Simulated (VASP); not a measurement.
# Gap, carriers and strain in Ca2Ge (Fm-3m), part 4 of 9

Wanted: where the band edges of Ca2Ge lie, how heavy the carriers are and how strain moves the gap. The start is a computed cell from the Materials Project.

VASP 6.6.1, plane waves and PAW; the level of theory is named at each step.

So far, least gap on mesh and path (eV): step 3 (bands on a dense mesh, LDA) 0.545; step 5 (bands with spin-orbit coupling, LDA, spin-orbit coupling) 0.512.

### 7. Dielectric tensor, Born charges and zone-centre modes

This step: LDA; plane waves and PAW (Ca_sv, Ge_d) (VASP 6.6.1).

Perturbation theory gives the screening, the Born charges and the zone-centre modes; it wants a tight threshold.

Input file INCAR:

```
SYSTEM = Ca2Ge
PREC = Accurate
ENCUT = 410
EDIFF = 1E-08
NELM = 100
ISMEAR = 0
SIGMA = 0.02
LREAL = .FALSE.
ALGO = Normal
GGA = CA
NBANDS = 23
LORBIT = 11
LWAVE = .FALSE.
LCHARG = .FALSE.
KPAR = 4
IBRION = 8
LEPSILON = .TRUE.
```

Input file POSCAR:

```
Ca2Ge
1.0
    0.0000000000      3.5937050000      3.5937050000
    3.5937050000      0.0000000000      3.5937050000
    3.5937050000      3.5937050000      0.0000000000
Ca Ge
2 1
Direct
    0.7500000000      0.7500000000      0.7500000000
    0.2500000000      0.2500000000      0.2500000000
    0.0000000000      0.0000000000      0.0000000000
```

Input file KPOINTS:

```
Automatic mesh
0
Gamma
10 10 10
0 0 0
```

PAW data sets: Ca_sv and Ge_d (LDA family, release 64).

Run with:

```console
mpirun -np 4 vasp_std
```

Output:

```text
[... set-up lines as in an earlier step ...]
 entering main loop
       N       E                     dE             d eps       ncg     rms          rms(c)
DAV:   1     0.294026261661E+03    0.29403E+03   -0.15600E+04  2387   0.203E+03
DAV:   2     0.213133732855E+02   -0.27271E+03   -0.26704E+03  2218   0.571E+02
DAV:   3    -0.796814354463E+01   -0.29282E+02   -0.29129E+02  2688   0.138E+02
DAV:   4    -0.121684986104E+02   -0.42004E+01   -0.41876E+01  4281   0.374E+01
DAV:   5    -0.122415321185E+02   -0.73034E-01   -0.73020E-01  2702   0.507E+00    0.563E+00
DAV:   6    -0.116434433535E+02    0.59809E+00   -0.12458E+00  3024   0.494E+00    0.297E+00
DAV:   7    -0.115338151412E+02    0.10963E+00   -0.42280E-01  3054   0.351E+00    0.786E-01
DAV:   8    -0.115293342768E+02    0.44809E-02   -0.59771E-02  2946   0.289E+00    0.147E-01
DAV:   9    -0.115289428903E+02    0.39139E-03   -0.10876E-02  2910   0.108E+00    0.118E-01
DAV:  10    -0.115288506158E+02    0.92274E-04   -0.24428E-03  3135   0.283E-01    0.300E-02
DAV:  11    -0.115288288169E+02    0.21799E-04   -0.14992E-04  3121   0.633E-02    0.146E-02
DAV:  12    -0.115288189005E+02    0.99163E-05   -0.49464E-05  3343   0.309E-02    0.284E-03
DAV:  13    -0.115288190913E+02   -0.19071E-06   -0.43503E-06  3323   0.168E-02    0.140E-03
DAV:  14    -0.115288190569E+02    0.34393E-07   -0.54662E-07  3305   0.473E-03    0.145E-03
DAV:  15    -0.115288190619E+02   -0.49949E-08   -0.54526E-08  3073   0.161E-03
   1 F= -.11528819E+02 E0= -.11528819E+02  d E =-.527004E-22
 Linear response reoptimize wavefunctions to high precision
DAV:   1    -0.115288190599E+02    0.19099E-08   -0.49987E-09  2390   0.574E-04
DAV:   2    -0.115288190600E+02   -0.94587E-10   -0.28274E-10  2040   0.128E-04
 Linear response G [H, r] |phi>, progress :
  Direction:   1
       N       E                     dE             d eps       ncg     rms
RMM:   1    -0.724329164940E+02   -0.72433E+02    0.36492E+03  2810   0.766E+02
RMM:   2    -0.926572907639E+02   -0.20224E+02   -0.10371E+02  4002   0.458E+01
RMM:   3    -0.956947107490E+02   -0.30374E+01   -0.37690E+01  4809   0.144E+01
RMM:   4    -0.960803311222E+02   -0.38562E+00   -0.61773E+00  5607   0.576E+00
RMM:   5    -0.961571987443E+02   -0.76868E-01   -0.17742E+00  5718   0.283E+00
RMM:   6    -0.962130232655E+02   -0.55825E-01   -0.63997E-01  5932   0.169E+00
RMM:   7    -0.962398906183E+02   -0.26867E-01   -0.32049E-01  5991   0.111E+00
RMM:   8    -0.962542821470E+02   -0.14392E-01   -0.15689E-01  5927   0.772E-01
RMM:   9    -0.962607594105E+02   -0.64773E-02   -0.95143E-02  5893   0.574E-01
RMM:  10    -0.962641322394E+02   -0.33728E-02   -0.14684E-02  5891   0.455E-01
RMM:  11    -0.962664046492E+02   -0.22724E-02   -0.12892E-02  5850   0.365E-01
RMM:  12    -0.962678813886E+02   -0.14767E-02   -0.32051E-03  5791   0.301E-01
RMM:  13    -0.962689292761E+02   -0.10479E-02   -0.18590E-03  5783   0.250E-01
RMM:  14    -0.962696463953E+02   -0.71712E-03    0.33911E-03  5721   0.209E-01
RMM:  15    -0.962700700325E+02   -0.42364E-03    0.30810E-03  5706   0.177E-01
RMM:  16    -0.962704208597E+02   -0.35083E-03    0.55534E-03  5696   0.151E-01
RMM:  17    -0.962706300628E+02   -0.20920E-03    0.71320E-03  5674   0.128E-01
RMM:  18    -0.962708225614E+02   -0.19250E-03    0.57295E-03  5655   0.110E-01
RMM:  19    -0.962709652384E+02   -0.14268E-03    0.48720E-03  5655   0.955E-02
RMM:  20    -0.962711009830E+02   -0.13574E-03    0.40271E-03  5661   0.833E-02
RMM:  21    -0.962712005135E+02   -0.99531E-04    0.29448E-03  5676   0.729E-02
RMM:  22    -0.962712882146E+02   -0.87701E-04    0.25297E-03  5675   0.642E-02
RMM:  23    -0.962713575966E+02   -0.69382E-04    0.14787E-03  5676   0.568E-02
RMM:  24    -0.962714128094E+02   -0.55213E-04    0.13124E-03  5663   0.506E-02
RMM:  25    -0.962714546912E+02   -0.41882E-04    0.67267E-04  5683   0.452E-02
RMM:  26    -0.962714907213E+02   -0.36030E-04    0.72255E-04  5670   0.405E-02
RMM:  27    -0.962715136554E+02   -0.22934E-04    0.29918E-04  5669   0.365E-02
RMM:  28    -0.962715401741E+02   -0.26519E-04    0.34648E-04  5680   0.330E-02
RMM:  29    -0.962715546090E+02   -0.14435E-04    0.63195E-05  5691   0.300E-02
RMM:  30    -0.962715735284E+02   -0.18919E-04    0.19574E-04  5681   0.274E-02
[...]
RMM:  35    -0.962716076112E+02   -0.17957E-05   -0.32868E-05  5714   0.185E-02
RMM:  36    -0.962716127934E+02   -0.51822E-05    0.16505E-04  5706   0.172E-02
RMM:  37    -0.962716155333E+02   -0.27399E-05   -0.18111E-05  5716   0.162E-02
RMM:  38    -0.962716203180E+02   -0.47846E-05    0.10197E-04  5726   0.153E-02
RMM:  39    -0.962716205428E+02   -0.22481E-06   -0.32870E-05  5727   0.145E-02
RMM:  40    -0.962716238749E+02   -0.33321E-05    0.61964E-05  5737   0.138E-02
RMM:  41    -0.962716241055E+02   -0.23061E-06   -0.50280E-05  5737   0.132E-02
RMM:  42    -0.962716251435E+02   -0.10380E-05    0.74363E-05  5747   0.127E-02
RMM:  43    -0.962716273194E+02   -0.21759E-05   -0.85042E-05  5748   0.122E-02
RMM:  44    -0.962716273970E+02   -0.77602E-07    0.80517E-06  5758   0.118E-02
RMM:  45    -0.962716278486E+02   -0.45158E-06   -0.10583E-04  5754   0.115E-02
RMM:  46    -0.962716281965E+02   -0.34787E-06   -0.34234E-05  5765   0.112E-02
 Linear response G [H, r] |phi>, progress :
  Direction:   2
       N       E                     dE             d eps       ncg     rms
RMM:   1    -0.717843334287E+02   -0.71784E+02    0.35930E+03  2762   0.763E+02
RMM:   2    -0.908513441524E+02   -0.19067E+02   -0.94311E+01  4017   0.444E+01
RMM:   3    -0.934266568263E+02   -0.25753E+01   -0.31271E+01  4821   0.138E+01
RMM:   4    -0.939650760088E+02   -0.53842E+00   -0.57580E+00  5555   0.558E+00
RMM:   5    -0.940847397818E+02   -0.11966E+00   -0.19004E+00  5675   0.288E+00
RMM:   6    -0.941467209899E+02   -0.61981E-01   -0.71709E-01  5879   0.180E+00
RMM:   7    -0.941768606726E+02   -0.30140E-01   -0.36194E-01  5910   0.121E+00
RMM:   8    -0.941924036648E+02   -0.15543E-01   -0.19374E-01  5890   0.852E-01
RMM:   9    -0.942009492972E+02   -0.85456E-02   -0.14602E-01  5829   0.632E-01
RMM:  10    -0.942047900119E+02   -0.38407E-02   -0.10022E-01  5814   0.499E-01
RMM:  11    -0.942076191796E+02   -0.28292E-02   -0.71417E-02  5787   0.397E-01
RMM:  12    -0.942094407953E+02   -0.18216E-02   -0.55364E-02  5703   0.320E-01
RMM:  13    -0.942106097310E+02   -0.11689E-02   -0.41417E-02  5684   0.266E-01
RMM:  14    -0.942114871796E+02   -0.87745E-03   -0.32988E-02  5636   0.223E-01
RMM:  15    -0.942121111365E+02   -0.62396E-03   -0.25772E-02  5636   0.188E-01
RMM:  16    -0.942125495974E+02   -0.43846E-03   -0.20436E-02  5592   0.160E-01
[...]
RMM:  13    -0.334592910464E+01   -0.10394E-04   -0.11467E-03 11943   0.274E-02    0.950E-03
 change of polarisation eV/A/(eV/A) component  1 :     6.116     2.097     0.552
 dielectric tensor                  component  1 :    12.922     4.088     1.076
 Linear response to external field, progress :
  Direction:   2
       N       E                     dE             d eps       ncg     rms          rms(c)
RMM:   1    -0.362467245870E+00   -0.36247E+00    0.12054E+01  5610   0.226E+01
RMM:   2    -0.355746510502E+01   -0.31950E+01   -0.99094E-01 10376   0.253E+00    0.239E+00
RMM:   3    -0.319529067079E+01    0.36217E+00   -0.47716E-01  8897   0.339E+00    0.122E+00
RMM:   4    -0.326124882622E+01   -0.65958E-01   -0.40694E-01  9627   0.292E+00    0.344E-01
RMM:   5    -0.332591514165E+01   -0.64666E-01   -0.54209E-02 11012   0.111E+00    0.723E-02
RMM:   6    -0.333874887347E+01   -0.12834E-01   -0.26726E-02 11369   0.421E-01    0.560E-02
RMM:   7    -0.334288800408E+01   -0.41391E-02   -0.86618E-04 11165   0.261E-01    0.358E-02
RMM:   8    -0.334554843791E+01   -0.26604E-02   -0.48936E-03 11440   0.193E-01    0.967E-03
RMM:   9    -0.334545516765E+01    0.93270E-04   -0.19788E-04 12217   0.101E-01    0.592E-03
RMM:  10    -0.334579536773E+01   -0.34020E-03   -0.13105E-03 12829   0.649E-02    0.814E-03
RMM:  11    -0.334580938567E+01   -0.14018E-04   -0.14583E-03 12547   0.437E-02    0.918E-03
RMM:  12    -0.334607648298E+01   -0.26710E-03   -0.10151E-03 10739   0.372E-02    0.804E-03
RMM:  13    -0.334612756832E+01   -0.51085E-04   -0.11959E-03  9677   0.370E-02    0.129E-02
RMM:  14    -0.334593076011E+01    0.19681E-03   -0.87063E-04  9900   0.729E-02    0.238E-02
RMM:  15    -0.334602413747E+01   -0.93377E-04   -0.76630E-04 10739   0.302E-02    0.290E-02
RMM:  16    -0.334607879104E+01   -0.54654E-04   -0.46306E-04 10583   0.225E-02    0.244E-02
RMM:  17    -0.334645021736E+01   -0.37143E-03   -0.32551E-04 10257   0.364E-02    0.972E-03
RMM:  18    -0.334645549925E+01   -0.52819E-05   -0.25370E-04 10743   0.160E-02    0.889E-03
RMM:  19    -0.334645180313E+01    0.36961E-05   -0.29186E-04 10853   0.108E-02    0.898E-03
RMM:  20    -0.334648264753E+01   -0.30844E-04   -0.18537E-04 10699   0.899E-03    0.879E-03
 change of polarisation eV/A/(eV/A) component  2 :     2.180     6.116     0.418
 dielectric tensor                  component  2 :     4.249    12.923     0.814
 Linear response to external field, progress :
  Direction:   3
       N       E                     dE             d eps       ncg     rms          rms(c)
RMM:   1    -0.362484831443E+00   -0.36248E+00    0.12054E+01  5608   0.226E+01
RMM:   2    -0.355751103768E+01   -0.31950E+01   -0.99066E-01 10374   0.253E+00    0.239E+00
RMM:   3    -0.319529222167E+01    0.36222E+00   -0.47718E-01  8895   0.339E+00    0.122E+00
RMM:   4    -0.326125292055E+01   -0.65961E-01   -0.40701E-01  9627   0.292E+00    0.344E-01
RMM:   5    -0.332592155626E+01   -0.64669E-01   -0.54245E-02 11009   0.111E+00    0.723E-02
RMM:   6    -0.333874625461E+01   -0.12825E-01   -0.26732E-02 11369   0.421E-01    0.560E-02
RMM:   7    -0.334288660197E+01   -0.41403E-02   -0.86624E-04 11164   0.261E-01    0.358E-02
RMM:   8    -0.334554769472E+01   -0.26611E-02   -0.48799E-03 11439   0.194E-01    0.969E-03
RMM:   9    -0.334545295153E+01    0.94743E-04   -0.36536E-04 12216   0.101E-01    0.590E-03
RMM:  10    -0.334580020156E+01   -0.34725E-03   -0.13223E-03 12829   0.649E-02    0.813E-03
RMM:  11    -0.334581667433E+01   -0.16473E-04   -0.17285E-03 12551   0.436E-02    0.917E-03
RMM:  12    -0.334606062152E+01   -0.24395E-03   -0.12807E-03 10892   0.366E-02    0.808E-03
RMM:  13    -0.334609225560E+01   -0.31634E-04   -0.13209E-03  9756   0.352E-02    0.118E-02
RMM:  14    -0.334591539183E+01    0.17686E-03   -0.10383E-03  9952   0.740E-02    0.263E-02
RMM:  15    -0.334602334973E+01   -0.10796E-03   -0.10678E-03 10908   0.290E-02    0.303E-02
RMM:  16    -0.334608692426E+01   -0.63575E-04   -0.55922E-04 10464   0.228E-02    0.253E-02
RMM:  17    -0.334642267804E+01   -0.33575E-03   -0.51251E-04 10281   0.379E-02    0.100E-02
RMM:  18    -0.334642874590E+01   -0.60679E-05   -0.37875E-04 10628   0.160E-02    0.960E-03
RMM:  19    -0.334642659252E+01    0.21534E-05   -0.37456E-04 10992   0.108E-02    0.955E-03
RMM:  20    -0.334647252505E+01   -0.45933E-04   -0.23576E-04 10101   0.958E-03    0.879E-03
 change of polarisation eV/A/(eV/A) component  3 :     0.555     2.006     6.116
 dielectric tensor                  component  3 :     1.082     3.910    12.923
 Linear response DOF=           2
 Linear response progress:
  Degree of freedom:   1/  2
       N       E                     dE             d eps       ncg     rms          rms(c)
RMM:   1    -0.452251274489E+00   -0.45225E+00    0.22725E+00  9088   0.106E+01
RMM:   2    -0.406547501688E+00    0.45704E-01   -0.14626E-01 15393   0.222E+00    0.162E-01
RMM:   3    -0.408043276563E+00   -0.14958E-02   -0.24003E-02 17655   0.640E-01    0.129E-01
RMM:   4    -0.408856168465E+00   -0.81289E-03   -0.53779E-03 19125   0.252E-01    0.844E-02
RMM:   5    -0.408559393857E+00    0.29677E-03   -0.64761E-04 18475   0.120E-01    0.141E-02
RMM:   6    -0.408596452988E+00   -0.37059E-04   -0.29501E-04 19679   0.532E-02    0.432E-03
RMM:   7    -0.408562473921E+00    0.33979E-04   -0.10652E-04 20122   0.265E-02    0.156E-03
RMM:   8    -0.408567795794E+00   -0.53219E-05   -0.62758E-05 20574   0.158E-02    0.653E-04
RMM:   9    -0.408568410696E+00   -0.61490E-06   -0.35525E-05 21021   0.102E-02    0.526E-04
RMM:  10    -0.408570776580E+00   -0.23659E-05   -0.23689E-05 19584   0.747E-03    0.981E-04
RMM:  11    -0.408564598939E+00    0.61776E-05   -0.15432E-05 18357   0.621E-03    0.546E-04
RMM:  12    -0.408567148263E+00   -0.25493E-05   -0.11317E-05 20465   0.455E-03    0.298E-04
RMM:  13    -0.408567442591E+00   -0.29433E-06   -0.86476E-06 21514   0.354E-03    0.363E-04
RMM:  14    -0.408567806650E+00   -0.36406E-06   -0.70923E-06 19894   0.289E-03    0.371E-04
RMM:  15    -0.408568016699E+00   -0.21005E-06   -0.59682E-06 20657   0.243E-03    0.398E-04
RMM:  16    -0.408568212968E+00   -0.19627E-06   -0.49861E-06 19013   0.211E-03    0.398E-04
 first order change of Fermi-energy  -0.11639E+00
 force on displaced ion       1 direction 1 :  -3.214   0.000   0.000
 Born effective charge ion    1 direction 1 :   1.818   0.000   0.000
 Linear response progress:
  Degree of freedom:   2/  2
       N       E                     dE             d eps       ncg     rms          rms(c)
RMM:   1    -0.195258211387E+00   -0.19526E+00    0.91065E+00  6713   0.410E+01
RMM:   2    -0.201134469065E+00   -0.58763E-02   -0.12869E-02  8406   0.607E-01    0.640E-02
RMM:   3    -0.201226669361E+00   -0.92200E-04   -0.10272E-03  9402   0.177E-01    0.378E-02
RMM:   4    -0.201542616341E+00   -0.31595E-03   -0.30627E-04  9268   0.897E-02    0.707E-03
RMM:   5    -0.201481431225E+00    0.61185E-04   -0.62156E-05 10281   0.316E-02    0.361E-03
RMM:   6    -0.201488919615E+00   -0.74884E-05   -0.18382E-05 11070   0.142E-02    0.118E-03
RMM:   7    -0.201482026377E+00    0.68932E-05   -0.48059E-06 11311   0.686E-03    0.267E-04
RMM:   8    -0.201484680281E+00   -0.26539E-05   -0.14736E-06 12259   0.348E-03    0.139E-04
RMM:   9    -0.201483991300E+00    0.68898E-06   -0.77766E-08 12438   0.181E-03    0.687E-05
RMM:  10    -0.201485041981E+00   -0.10507E-05   -0.44885E-07 12028   0.106E-03    0.475E-05
RMM:  11    -0.201484680544E+00    0.36144E-06    0.40733E-07 12541   0.638E-04    0.183E-05
RMM:  12    -0.201484656998E+00    0.23546E-07   -0.46431E-07 12331   0.406E-04    0.868E-06
RMM:  13    -0.201484603332E+00    0.53665E-07    0.25327E-07 12765   0.276E-04    0.559E-06
RMM:  14    -0.201484559500E+00    0.43833E-07   -0.18744E-07 11977   0.208E-04    0.884E-07
RMM:  15    -0.201484562229E+00   -0.27289E-08    0.72054E-08 12299   0.169E-04    0.204E-06
 first order change of Fermi-energy   0.56536E-03
 force on displaced ion       3 direction 1 :  -3.040   0.000   0.000
 Born effective charge ion    3 direction 1 :  -3.632   0.000   0.000
 Born effective charges drift removed
 Linear response finished
```

Elapsed: 34 min, on 4 MPI ranks of AMD EPYC 7R43, shared host; peak memory 2.6 GiB; 2.2 h of CPU time.

[end of part 4 of 9]

[Lines on the potential files, build, host, timing and source positions are cut from VASP's logs without a mark.]

[Logs are printed without paths, hosts, clocks, repeated set-up lines and the standing remarks that a program may print on its own settings, such as how far it seeks lower states.]

[Hosts, paths, dates, database ids (printed as entryN), source tags and the programs' standing remarks are cut or masked in the printed files.]

[In band tables of VASP the shares of atoms and orbitals are scaled to a sum of 1 inside the atoms' spheres.]

[Gaps and slopes under strain along one axis are those of the sampled path and mesh points; where strain splits equal valleys, another of them can be the edge.]
